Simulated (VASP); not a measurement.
# Tc3Mo (I4/mmm) in VASP: single point with PBEsol

Aim: the single point of Tc3Mo with PBEsol.

All numbers are computed with VASP 6.6.1; they aren't measurements. Logs are shortened: lines on timing, memory, paths and dates and some standing lists are left out, and cuts for length are marked.

## Step 1: The cell of the first run

Symmetry: I4/mmm, No. 139, tetragonal system. The conventional cell has a = 3.920 Å, b = 3.920 Å, c = 7.814 Å, α = 90.00°, β = 90.00°, γ = 90.00°. Within 3.6 Å of Tc (site symmetry -4m2) lie 8 Tc at 2.77 Å and 4 Mo at 2.77 Å. Tc (site symmetry 4/mmm) has 8 Tc at 2.77 Å and 4 Mo at 2.77 Å within 3.6 Å. Within 3.6 Å of Mo (site symmetry 4/mmm) lie 12 Tc at 2.77 Å.

## Step 2: Single point, PBEsol

INCAR

```
SYSTEM = Tc3Mo
PREC     = Accurate       ! precision mode
ENCUT    = 500            ! plane-wave cutoff, eV
EDIFF    = 1E-6           ! SCF threshold, eV
ISMEAR   = 1              ! smearing method
SIGMA    = 0.1            ! smearing width, eV
LREAL    = .FALSE.        ! projectors in reciprocal space
LASPH    = .TRUE.         ! aspherical terms in the spheres
NELM     = 120            ! most SCF steps
ALGO     = Normal         ! electronic algorithm
ISIF     = 2              ! what is computed and relaxed
LWAVE    = .FALSE.        ! write WAVECAR
LCHARG   = .FALSE.        ! write CHGCAR
GGA      = PS             ! functional
NBANDS   = 34             ! bands
GGA_COMPAT= .FALSE.
```

KPOINTS

```
Automatic mesh
0
G
  8 8 8
  0 0 0
```

POSCAR

```
Tc3Mo
1.0
   -1.9597600000      1.9597600000      3.9068480000
    1.9597600000     -1.9597600000      3.9068480000
    1.9597600000      1.9597600000     -3.9068480000
Tc Mo
3 1
Direct
    0.7500000000      0.2500000000      0.5000000000
    0.2500000000      0.7500000000      0.5000000000
    0.5000000000      0.5000000000      0.0000000000
    0.0000000000      0.0000000000      0.0000000000
```

Potentials or basis: VASP PAW PBE potentials, release 64 (Tc_pv, Mo_sv).

Launch:

```bash
> cat potpaw_PBE.64/Tc_pv/POTCAR potpaw_PBE.64/Mo_sv/POTCAR > POTCAR
> mpirun -np 1 vasp_std > vasp.out
```

OUTCAR:

```text
SYSTEM = Tc3Mo
   PREC = Accurate
   ENCUT = 500
   EDIFF = 1E-6
   ISMEAR = 1
   LREAL = .FALSE.
   LASPH = .TRUE.
   NELM = 120
   ISIF = 2
   GGA = PS

 ion  position               nearest neighbor table
   1  0.750  0.250  0.500-   3 2.77   4 2.77   3 2.77   4 2.77   3 2.77   4 2.77   3 2.77   4 2.77
                             2 2.77   2 2.77   2 2.77   2 2.77
   2  0.250  0.750  0.500-   4 2.77   3 2.77   3 2.77   4 2.77   3 2.77   4 2.77   4 2.77   3 2.77
                             1 2.77   1 2.77   1 2.77   1 2.77
   3  0.500  0.500  0.000-   2 2.77   1 2.77   1 2.77   2 2.77   1 2.77   2 2.77   2 2.77   1 2.77
                             4 2.77   4 2.77   4 2.77   4 2.77
   4  0.000  0.000  0.000-   1 2.77   2 2.77   1 2.77   2 2.77   1 2.77   2 2.77   1 2.77   2 2.77
                             3 2.77   3 2.77   3 2.77   3 2.77

  LATTYP: Found a body centered tetragonal cell.
 ALAT       =     3.9195200000
 C/A-ratio  =     1.9935339021

  Lattice vectors:

 A1 = (  -1.9597600000,   1.9597600000,   3.9068480000)
 A2 = (   1.9597600000,  -1.9597600000,   3.9068480000)
 A3 = (   1.9597600000,   1.9597600000,  -3.9068480000)

Analysis of symmetry for initial positions (statically):
=====================================================================
 Subroutine PRICEL returns:
 Original cell was already a primitive cell.

 Routine SETGRP: Setting up the symmetry group for a
 body centered tetragonal supercell.

 Subroutine GETGRP returns: Found 16 space group operations
 (whereof 16 operations were pure point group operations)
 out of a pool of 16 trial point group operations.

The static configuration has the point symmetry D_4h.

Analysis of symmetry for dynamics (positions and initial velocities):
=====================================================================
 Subroutine PRICEL returns:
 Original cell was already a primitive cell.

 Routine SETGRP: Setting up the symmetry group for a
 body centered tetragonal supercell.

 Subroutine GETGRP returns: Found 16 space group operations
 (whereof 16 operations were pure point group operations)
 out of a pool of 16 trial point group operations.

The dynamic configuration has the point symmetry D_4h.

 Subroutine INISYM returns: Found 16 space group operations
 (whereof 16 operations are pure point group operations),
 and found     1 'primitive' translations

----------------------------------------------------------------------------------------

                                     Primitive cell

  volume of cell :      60.0195
[... 94 lines left out ...]
   LREAL  =      F    real-space projection
   EDIFFG = 0.1E-04   stopping-criterion for IOM
   NSW    =      0    number of steps for IOM
   IBRION =     -1    ionic relax: 0-MD 1-quasi-New 2-CG
   NFREE  =      0    steps in history (QN), initial steepest desc. (CG)
   ISIF   =      2    stress and relaxation
   ISYM   =      2    0-nonsym 1-usesym 2-fastsym
   POTIM  = 0.5000    time-step for ionic-motion
   TEBEG  =    0.0;   TEEND  =   0.0 temperature during run
   PSTRESS=    0.0 pullay stress
   NELECT =      53.0000    total number of electrons
   NUPDOWN=      -1.0000    fix difference up-down
   EMIN   =  10.00;   EMAX   =-10.00  energy-range for DOS
   EFERMI =   0.00;   METHOD = LEGACY
   ISMEAR =     1;   SIGMA  =   0.10  broadening in eV -4-tet -1-fermi 0-gaus
   EFERMI_NEDOS =   21; number of points for ismear=-14 and -15
   IALGO  =     38    algorithm
   IMIX   =      4    mixing-type and parameters
     AMIX     =   0.40;   BMIX     =  1.00
     AMIX_MAG =   1.60;   BMIX_MAG =  1.00
  volume/ion in A,a.u.               =      15.00       101.26
  Fermi-wavevector in a.u.,A,eV,Ry     =   1.570614  2.968029 33.563221  2.466827
  Thomas-Fermi vector in A             =   2.672321
   LORBIT       =      0    0 simple, 1 ext, 2 COOP (PROOUT), +10 PAW based schemes
   GGA     = PS    functional components
   LHFCALC =     F    Hartree Fock is set to
   AEXX    =    0.0000 exact exchange contribution
   IVDW    =     0    specifies the selected vdW correction
   LEPSILON=     F    determine dielectric tensor
   LRPA    =     F    only Hartree local field effects (RPA)
 non-spin polarized calculation
 Methfessel and Paxton  Order N= 1 SIGMA  =   0.10
  energy-cutoff  :      500.00
  volume of cell :       60.02
 maximum number of plane-waves:      1542
   NGX = 17   NGY = 17   NGZ = 17

 number of electron      53.0000005 magnetization

 Free energy of the ion-electron system (eV)
  ---------------------------------------------------
  ext. energy  EPLUGINS =         0.00000000
  ---------------------------------------------------
  free energy    TOTEN  =       -44.96176045 eV

  energy without entropy =      -44.96117797  energy(sigma->0) =      -44.96156629

 E-fermi :  12.0834     XC(G=0): -13.6875

 val. band max:       12.0789973166   @ k =  -0.2500   0.5000   0.1250
 cond. band min:      12.0929972884   @ k =   0.3750   0.2500  -0.0000
 fundamental gap:      0.0139999718
 Fermi energy:        12.0833999617

 k-point     1 :       0.0000    0.0000    0.0000
  band No.  band energies     occupation
      1     -48.5568      2.00000
      2     -27.0578      2.00000
      3     -26.8519      2.00000
      4     -26.8519      2.00000
      5     -26.7109      2.00000
      6     -26.7109      2.00000
[... 877 lines left out ...]
     33      14.8876      0.00000
     34      15.0636      0.00000

 [... further k-points ...]

------------------------ aborting loop because EDIFF is reached ----------------------------------------

  FORCE on cell =-STRESS in cart. coord.  units (eV):
  Direction    XX          YY          ZZ          XY          YZ          ZX
  --------------------------------------------------------------------------------------
  -------------------------------------------------------------------------------------
  Total       -4.4487413     -4.4487413     -4.3342893      0.0000000      0.0000000      0.0000000
  in kB     -118.7559695   -118.7559695   -115.7007551      0.0000000      0.0000000      0.0000000
  external PRESSURE =    -117.7375647 kB  Pullay stress =       0.0000000 kB

 VOLUME and BASIS-vectors are now :
 -----------------------------------------------------------------------------
  energy-cutoff  :      500.00
  volume of cell :       60.02
      direct lattice vectors                 reciprocal lattice vectors
    -1.959760000  1.959760000  3.906848000     0.000000000  0.255133282  0.127980408
     1.959760000 -1.959760000  3.906848000     0.255133282  0.000000000  0.127980408
     1.959760000  1.959760000 -3.906848000     0.255133282  0.255133282  0.000000000

 POSITION                                       TOTAL-FORCE (eV/Angst)
 -----------------------------------------------------------------------------------
      0.00000      1.95976      1.95342        -0.000000     -0.000000     -0.000000
      1.95976      0.00000      1.95342         0.000000      0.000000      0.000000
      0.00000      0.00000      3.90685         0.000000     -0.000000     -0.000000
      0.00000      0.00000      0.00000         0.000000     -0.000000     -0.000000
 -----------------------------------------------------------------------------------
    total drift:                               -0.000000      0.000000      0.000000

  FREE ENERGIE OF THE ION-ELECTRON SYSTEM (eV)
  ---------------------------------------------------
  free  energy   TOTEN  =       -44.9617604486 eV

  energy  without entropy=      -44.9611779656  energy(sigma->0) =      -44.96156629
```

stdout:

```text
POSCAR found type information on POSCAR TcMo
 POSCAR found :  2 types and       4 ions
 scaLAPACK will be used
 -----------------------------------------------------------------------------
|                                                                             |
|                                                                             |
|     You enforced a specific xc type in the INCAR file but a different       |
|     I HOPE YOU KNOW WHAT YOU ARE DOING!                                     |
|                                                                             |
 -----------------------------------------------------------------------------

 LDA part: xc-table for (Slater+PW92), standard interpolation
 POSCAR, INCAR and KPOINTS ok, starting setup
 FFT: planning ... GRIDC
 FFT: planning ... GRID_SOFT
 FFT: planning ... GRID
 WAVECAR not read
 entering main loop
```

It took 4.5 min on 1 thread of Intel Xeon 8259CL, shared host; peak memory 0.26 GiB.

What came out:

```
Free energy            : -44.9618 eV
Pressure               : -11.8 GPa
Band gap on the k mesh : zero (an odd number of electrons rules out a gap without spin polarisation)
```

Caveat: the cell stands under tension; the PAW data sets were made with another functional, which shifts forces and pressure a little.
